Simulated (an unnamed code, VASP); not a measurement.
# ZnHOF: VASP beside the unnamed code, part 3 of 3

Aim: how closely do two programs agree when they are given the same cell, functional and k mesh? The cell is taken from a series of runs on this material, whose earlier steps may have relaxed, scaled, displaced or heated it; both programs get it as it stands.

VASP 6.6.1 and the unnamed code.

So far: The structure; VASP: dielectric response, PBE.

### 3. The unnamed code: dielectric response, PBE

Level of this step: the unnamed code beside VASP: Kohn-Sham DFT, plane waves, PBE (unnamed code).

The unnamed code runs on its PAW soft_1 files.

The same cell, functional and mesh now go to the unnamed code, which takes its cutoff from its data sets.

The input, input.yaml:

```yaml
crystal:
  lattice:
    - [10.228, 0.0, 0.0]
    - [0.0, 3.1125, 0.0]
    - [0.0, 0.0, 4.7165]
  atoms:
    - { symbol: Zn, position: [0.1282184739, 0.75, 0.524912331] }
    - { symbol: Zn, position: [0.3717815261, 0.25, 0.024912331] }
    - { symbol: Zn, position: [0.6282184739, 0.75, 0.975087669] }
    - { symbol: Zn, position: [0.8717815261, 0.25, 0.475087669] }
    - { symbol: H, position: [0.9141167078, 0.75, 0.9037693427] }
    - { symbol: H, position: [0.5858832922, 0.25, 0.4037693427] }
    - { symbol: H, position: [0.4141167078, 0.75, 0.5962306573] }
    - { symbol: H, position: [0.0858832922, 0.25, 0.0962306573] }
    - { symbol: O, position: [0.4418459365, 0.75, 0.795157278] }
    - { symbol: O, position: [0.0581540635, 0.25, 0.295157278] }
    - { symbol: O, position: [0.9418459365, 0.75, 0.704842722] }
    - { symbol: O, position: [0.5581540635, 0.25, 0.204842722] }
    - { symbol: F, position: [0.1935687898, 0.25, 0.8019459431] }
    - { symbol: F, position: [0.3064312102, 0.75, 0.3019459431] }
    - { symbol: F, position: [0.6935687898, 0.25, 0.6980540569] }
    - { symbol: F, position: [0.8064312102, 0.75, 0.1980540569] }
kpoints:
  mp_grid: { grid: [2, 6, 4] }
hamiltonian:
  xc: pbe
  pseudopotentials: { kind: paw, paw: { folder: soft_1 } }
scf:
  occupations: { method: fixed }
dielectric: {}
```

Command:

```
> dft run input.yaml --threads 2 --pin off --max-ram 92160MiB --backend cuda --events-out ev --progress --plain --runs-dir out --devices 1 --max-vram 13GiB
```

Numbers of over 12 decimals in the logs are rounded to 6 here.

What it wrote:

```text
GPUs: using 1 of 1 available (devices: 1).
Engine: dft, x86_64-unknown-linux-gnu
Pseudopotentials: kind: paw
Pseudopotential: Zn, paw, valence charge 12, recommended cutoff 420 eV (normal), soft_1/Zn.paw
Pseudopotential: H, paw, valence charge 1, recommended cutoff 420 eV (normal), soft_1/H.paw
Pseudopotential: O, paw, valence charge 6, recommended cutoff 420 eV (normal), soft_1/O.paw
Pseudopotential: F, paw, valence charge 7, recommended cutoff 420 eV (normal), soft_1/F.paw
Functional definition: PBE
  parameter kappa = 0.804
  parameter beta = 0.066725
  exchange = pbe_x(kappa = kappa, mu = beta*pi^2/3)
  correlation = pbe_c(beta = beta)
device memory: the entry about to start is reckoned to put 3.2 GiB on a device that reports 45.9 GiB free (of which the cap on the GPU budget leaves the run 13.0 GiB)
GPU FFT provider: cuFFT
GPU libraries: cuBLAS 13.8.2, cuFFT 12.4.0, cuSOLVER 12.3.4
Crystal: 16 atoms, lattice volume = 150.148 Å³
Basis set: ecut = 420 eV, 2935 PW (Γ), exchange–correlation on 144×48×64 points (8 copies of the dense FFT grid, shifted against one another)
Bands: 68, of which v1, the nominal top of the filled ones, is band 52 counted from 1 (51 counted from 0)
Symmetry: 8 space group operations
k-points: 28 of 48 (irreducible under 1 space group operation, time reversal used)
Non-local potential: Zn, projectors of the file, l = 0: 2, l = 1: 2, l = 2: 3, l = 3: 1
Non-local potential: H, projectors of the file, l = 0: 2, l = 1: 1
Non-local potential: O, projectors of the file, l = 0: 2, l = 1: 2, l = 2: 1
Non-local potential: F, projectors of the file, l = 0: 2, l = 1: 2, l = 2: 1
PAW form: soft (Blöchl's): semilocal exchange-correlation on the pseudo side does not see the compensation charge
PAW one-centre angular grid: Zn, 590 points (default); XC on 64 Gauss nodes
PAW one-centre angular grid: H, 110 points (default); XC on 64 Gauss nodes
PAW one-centre angular grid: O, 110 points (default); XC on 64 Gauss nodes
PAW one-centre angular grid: F, 110 points (default); XC on 64 Gauss nodes
Initial density: superposition of atomic densities (chi_scale 0.1, normalization cell, long waves kept (reshape's long-wave potential 0.28 eV rms))
Initial wavefunctions: pseudopotential atomic-orbital guess
GPU buffer pool allocated for 55296 grid points (all kernels)
GPU transforms: local potential and band sums: pruned to the plane-wave sphere, on 72×24×32
Functional: x = pbe(κ = 0.804, μ = 0.219515), c = pbe(β = 0.066725)
SCF iter   1: F=—  HF=-18867.552622 eV  |F-HF|=—  |Δ(HF+E_count)|=         —  Δρ=2.35e-1  dr2=6.96e1  ethr=3.10e-3  ⟨swp⟩=4.4  Hψ=7413  notcnv=0  defer=376
preconditioner: auto → Resta (q_TF=auto, 2.566 Å⁻¹)  ε∞=4.0  [insulator: Δε(μ)=1.175 eV  Ē_g=17.698 eV  n_scr=44 (ndim 8)  ℏωp=30.9 eV  f_vac=0.015  ε∞_Penn≈4.0]
SCF iter   2: F=—  HF=-18850.068324 eV  |F-HF|=—  |Δ(HF+E_count)|=    1.75e1  Δρ=8.60e-2  dr2=6.53e0  ethr=3.10e-3  ⟨swp⟩=4.0  Hψ=4844  notcnv=0  defer=383
SCF iter   3: F=—  HF=-18847.923662 eV  |F-HF|=—  |Δ(HF+E_count)|=    2.14e0  Δρ=3.23e-2  dr2=1.95e0  ethr=3.10e-3  ⟨swp⟩=2.0  Hψ=3774  notcnv=0  defer=342
SCF iter   4: F=—  HF=-18847.355956 eV  |F-HF|=—  |Δ(HF+E_count)|=   5.68e-1  Δρ=9.11e-3  dr2=2.06e-1  ethr=1.87e-3  ⟨swp⟩=2.2  Hψ=3339  notcnv=0  defer=370
SCF iter   5: F=—  HF=-18847.380522 eV  |F-HF|=—  |Δ(HF+E_count)|=   2.46e-2  Δρ=8.24e-3  dr2=5.98e-2  ethr=1.98e-4  ⟨swp⟩=3.0  Hψ=3518  notcnv=0  defer=386
SCF iter   6: F=—  HF=-18847.369577 eV  |F-HF|=—  |Δ(HF+E_count)|=   1.09e-2  Δρ=1.38e-3  dr2=2.52e-3  ethr=5.75e-5  ⟨swp⟩=2.0  Hψ=2976  notcnv=0  defer=386
SCF iter   7: F=—  HF=-18847.370235 eV  |F-HF|=—  |Δ(HF+E_count)|=   6.58e-4  Δρ=8.78e-4  dr2=6.92e-4  ethr=2.43e-6  ⟨swp⟩=2.9  Hψ=2977  notcnv=0  defer=386
SCF iter   8: F=—  HF=-18847.370407 eV  |F-HF|=—  |Δ(HF+E_count)|=   1.72e-4  Δρ=6.24e-4  dr2=3.15e-4  ethr=6.66e-7  ⟨swp⟩=2.6  Hψ=3140  notcnv=0  defer=386
SCF iter   9: F=—  HF=-18847.370539 eV  |F-HF|=—  |Δ(HF+E_count)|=   1.33e-4  Δρ=1.52e-4  dr2=1.95e-5  ethr=3.03e-7  ⟨swp⟩=2.0  Hψ=2715  notcnv=0  defer=356
SCF iter  10: F=—  HF=-18847.370363 eV  |F-HF|=—  |Δ(HF+E_count)|=   1.76e-4  Δρ=1.56e-5  dr2=2.90e-7  ethr=1.88e-8  ⟨swp⟩=2.0  Hψ=2771  notcnv=0  defer=336
SCF iter  11: F=—  HF=-18847.370910 eV  |F-HF|=—  |Δ(HF+E_count)|=   5.47e-4  Δρ=3.12e-6  dr2=1.51e-8  ethr=2.79e-10  ⟨swp⟩=2.0  Hψ=3358  notcnv=0  defer=336
SCF iter  12: F=—  HF=-18847.370911 eV  |F-HF|=—  |Δ(HF+E_count)|=   3.18e-8  Δρ=6.48e-7  dr2=5.06e-10  ethr=1.45e-11  ⟨swp⟩=2.0  Hψ=2905  notcnv=0  defer=336
SCF iter  13: F=-18847.370911 eV  HF=-18847.370911 eV  |F-HF|=1.82e-11  |Δ(HF+E_count)|=  7.57e-10  Δρ=1.25e-7  dr2=2.08e-11  ethr=1.00e-12  ⟨swp⟩=11.4  Hψ=9650  notcnv=0
SCF 1 converged in 13 iterations: F = -18847.370911 eV  dr2 = 2.08e-11
  greatest PAW one-centre occupation: 0.995 electrons in one spin orbital (limit 2), on the Zn atom at site 0 (counted from 0), in its partial waves of l = 2
[...]
device memory: the entry about to start is reckoned to put 1.9 GiB (of the 2.0 GiB reckoned in all, the device holds 0.1 GiB already) on a device that reports 45.3 GiB free (of which the cap on the GPU budget leaves the run 12.9 GiB)
DFPT response loops at Γ: preconditioner auto → Resta (q_TF=auto, 2.566 Å⁻¹)  ε∞=4.7 (no band partly filled); β = 1.00, the filter's whole step (`scf.mixing.beta` (0.50) is not read by the response loops at its default; to damp them type it under 1.00, their step now; it binds the ground state too); Broyden in place of MSR1
── the response to a field inside a basis, on 4×10×6 k-points: an SCF that follows is theirs, and a resumed run solves both again ──
device memory: the entry about to start is reckoned to put 0.5 GiB on a device that reports 56.8 GiB free (of which the cap on the GPU budget leaves the run 12.9 GiB)
GPU FFT provider: cuFFT
GPU libraries: cuBLAS 13.8.2, cuFFT 12.4.0, cuSOLVER 12.3.4
Bands: 53, of which v1, the nominal top of the filled ones, is band 52 counted from 1 (51 counted from 0)
k-points: 30 of 240
Initial density: handed on by an earlier stage of this run
Initial wavefunctions: pseudopotential atomic-orbital guess (no wavefunctions were taken with the density)
GPU buffer pool allocated for 55296 grid points (all kernels)
GPU transforms: band sums: pruned to the plane-wave sphere, on 72×24×32
Eigensolver: Dense (30 Hₖ)
SCF iter   1: F=—  HF=-18847.177795 eV  |F-HF|=—  |Δ(HF+E_count)|=         —  Δρ=6.66e-4  dr2=1.49e-4  ethr=1.00e-1
preconditioner: auto → Resta (q_TF=auto, 2.566 Å⁻¹)  ε∞=8.1  [insulator: Δε(μ)=3.048 eV  Ē_g=11.565 eV  n_scr=44 (ndim 8)  ℏωp=30.9 eV  f_vac=0.077  ε∞_Penn≈8.1]
SCF iter   2: F=—  HF=-18847.177932 eV  |F-HF|=—  |Δ(HF+E_count)|=   1.37e-4  Δρ=3.52e-4  dr2=4.21e-5  ethr=1.44e-7
SCF iter   3: F=—  HF=-18847.177992 eV  |F-HF|=—  |Δ(HF+E_count)|=   5.94e-5  Δρ=9.17e-5  dr2=4.35e-6  ethr=4.04e-8
SCF iter   4: F=—  HF=-18847.177993 eV  |F-HF|=—  |Δ(HF+E_count)|=   1.45e-6  Δρ=1.75e-5  dr2=2.94e-7  ethr=4.18e-9
SCF iter   5: F=—  HF=-18847.177994 eV  |F-HF|=—  |Δ(HF+E_count)|=   2.35e-7  Δρ=1.01e-5  dr2=1.07e-7  ethr=2.83e-10
SCF iter   6: F=-18847.177994 eV  HF=-18847.177994 eV  |F-HF|=4.50e-9  |Δ(HF+E_count)|=   3.62e-8  Δρ=2.08e-6  dr2=4.11e-9  ethr=1.03e-10
SCF 1 converged in 6 iterations: F = -18847.177994 eV  dr2 = 4.11e-9
  greatest PAW one-centre occupation: 0.995 electrons in one spin orbital (limit 2), on the Zn atom at site 1 (counted from 0), in its partial waves of l = 2
device memory: the entry about to start is reckoned to put 0.1 GiB (of the 0.3 GiB reckoned in all, the device holds 0.2 GiB already) on a device that reports 55.7 GiB free (of which the cap on the GPU budget leaves the run 12.8 GiB)
device memory: the entry about to start is reckoned to put 2.5 GiB on a device that reports 52.6 GiB free (of which the cap on the GPU budget leaves the run 12.7 GiB)
DFPT response loops at Γ: preconditioner auto → Resta (q_TF=auto, 2.566 Å⁻¹)  ε∞=4.4 (no band partly filled); β = 1.00, the filter's whole step (`scf.mixing.beta` (0.50) is not read by the response loops at its default; to damp them type it under 1.00, their step now; it binds the ground state too); Broyden in place of MSR1
SCF converged after 13 iterations
Free energy (F): -18847.370911 eV
Harris-Foulkes:  -18847.370911 eV  (|F-HF|=1.82e-11)
Internal energy: -18847.370911 eV  (E = F + TS)
E sigma→0 (E₀):  -18847.370911 eV
Fermi energy:    4.679852 eV
--- Per-component energies (eV) ---
  E_band       = -160.202917
  E_kinetic    = 2105.954278
  E_local      = -12072.801537  (includes V_loc(G=0)·N_el)
  E_nonlocal   = 3877.954596
  E_hartree    = 4555.965807
  E_xc         = -937.588960
  E_vxc        = -1002.676779  (∫ρ·V_xc dr)
  E_paw        = -9085.304000  (= ΣΔE_a)
  E_vpaw       = -2180.566278  (= ΣTr[D̂ρ^β])
  E_aug_tail   = 0.001057  (compensation charges beyond the density's cutoff)
  E_ewald      = -7291.552151
  E_smearing   = -0.000000  (= −TS)
  E_closure    = 0.000000  (closes the sum)
  Σ components = -18847.370911   (vs F -18847.370911, Δ=0.00e0)
--- Band table (eV; the first three rows and the last of 28) ---
  k-point 0: bands = [... 48 lower, 4.1814, 4.3477, 4.6095, 4.6799, 7.4074, 9.7256, 10.1330, 12.1423, ... 12 higher]
  k-point 1: bands = [... 48 lower, 4.1682, 4.3130, 4.5412, 4.5997, 8.2390, 10.0474, 10.4839, 11.6067, ... 12 higher]
  k-point 2: bands = [... 48 lower, 4.2374, 4.2374, 4.4888, 4.4888, 9.8488, 9.8488, 10.9652, 10.9652, ... 12 higher]
  k-point 27: bands = [... 48 lower, 3.9708, 3.9708, 3.9708, 3.9708, 11.9610, 11.9610, 11.9610, 11.9610, ... 12 higher]
--- Dielectric response (ions clamped): 3 representative field directions + reference, inside a basis on a mesh of 240 k-points (Σ response iterations 18) ---
  ε∞ (high-frequency dielectric tensor):
        2.982309     0.000000     0.000000
        0.000000     2.960762     0.000000
        0.000000     0.000000     2.809719
  Born effective charges Z* (e; rows j = field, columns β = displacement):
    site 0:
         2.32817   -0.00000   -0.02709
         0.00000    2.36526    0.00000
        -0.05325    0.00000    2.01493
    site 1:
         2.32817    0.00000    0.02709
         0.00000    2.36526    0.00000
         0.05325    0.00000    2.01493
    site 2:
         2.32817   -0.00000    0.02709
         0.00000    2.36526   -0.00000
         0.05325    0.00000    2.01493
    site 3:
         2.32817    0.00000   -0.02709
         0.00000    2.36526   -0.00000
        -0.05325    0.00000    2.01493
    site 4:
         0.43539    0.00000   -0.22788
         0.00000    0.28796   -0.00000
        -0.24759    0.00000    0.80173
    site 5:
         0.43539    0.00000    0.22788
         0.00000    0.28796   -0.00000
         0.24759    0.00000    0.80173
    site 6:
         0.43539    0.00000    0.22788
         0.00000    0.28796   -0.00000
         0.24759    0.00000    0.80173
    site 7:
[...]
site 8:
[...]
site 9:
[...]
site 10:
[...]
site 11:
[...]
site 12:
[...]
site 13:
[...]
-0.00000   -1.14686   -0.00000
         0.18923    0.00000   -1.38845
    site 14:
        -1.38489    0.00000    0.31930
         0.00000   -1.14686   -0.00000
         0.18923    0.00000   -1.38845
    site 15:
        -1.38489   -0.00000   -0.31930
         0.00000   -1.14686   -0.00000
        -0.18923    0.00000   -1.38845
  Z* charge neutrality: 1.097e-2 e pre-enforcement
  solved inside a basis spanned on kpoints, on 4×10×6 k-points, its susceptibility summed on 4×12×8: ε∞ is read to err by 8.0e-3, Z* by 1.5e-2 e (field_mesh: kpoints solves on kpoints); Z* is corrected for what the basis lacks
```

Run time: 29 s. Hardware: 1 × NVIDIA H100 80GB HBM3 (shared by up to 6 runs) with 2 threads of AMD EPYC 7R13 (Zen 3), shared host; peak memory 2.4 GiB.

Reading the cycles: dr2 is the Hartree energy of the density residual (eV), the measure of convergence; HF is the Harris–Foulkes estimate of the energy, which meets the free energy F at convergence.

### 4. Differences

Known differences besides the potentials themselves: fixed occupations in the unnamed code, narrow Gaussian smearing in VASP; VASP's response is taken on the typed mesh, the unnamed code refines its own for the field response alone; the cutoff is 420 eV in the unnamed code and 520 eV in VASP. Total energies have different zeros and are not compared.

Both answers:

```csv
quantity,unnamed code,VASP,difference
ε∞ xx,2.98,2.96,+0.90 %
ε∞ yy,2.96,2.94,+0.61 %
ε∞ zz,2.81,2.79,+0.80 %
Born charge of Zn1 (mean of the diagonal) (e),2.24,2.23,+0.01
Born charge of H5 (mean of the diagonal) (e),0.51,0.51,0.00
Born charge of O9 (mean of the diagonal) (e),-1.44,-1.44,0.00
Born charge of F13 (mean of the diagonal) (e),-1.31,-1.30,-0.01
```

### 5. Results

```
difference in ε∞ xx (dielectric response, PBE) : 0.90 %
```

The difference in ε∞ xx is 0.90 % (dielectric response, PBE), within the 5 % picked in this series as the mark of a large difference. Such differences can come from data sets, numerical settings and the points named under the comparisons, not from the functional's error against experiment.

[Lines on the potential files, build, host, timing and source positions are cut from VASP's logs without a mark.]

[Logs are printed without paths, hosts, clocks, repeated set-up lines and the standing remarks that a program may print on its own settings, such as how far it seeks lower states.]

[Hosts, paths, dates, database ids (printed as entryN), source tags and the programs' standing remarks are cut or masked in the printed files.]

[VASP runs that did not converge can be left out without a line of their own.]
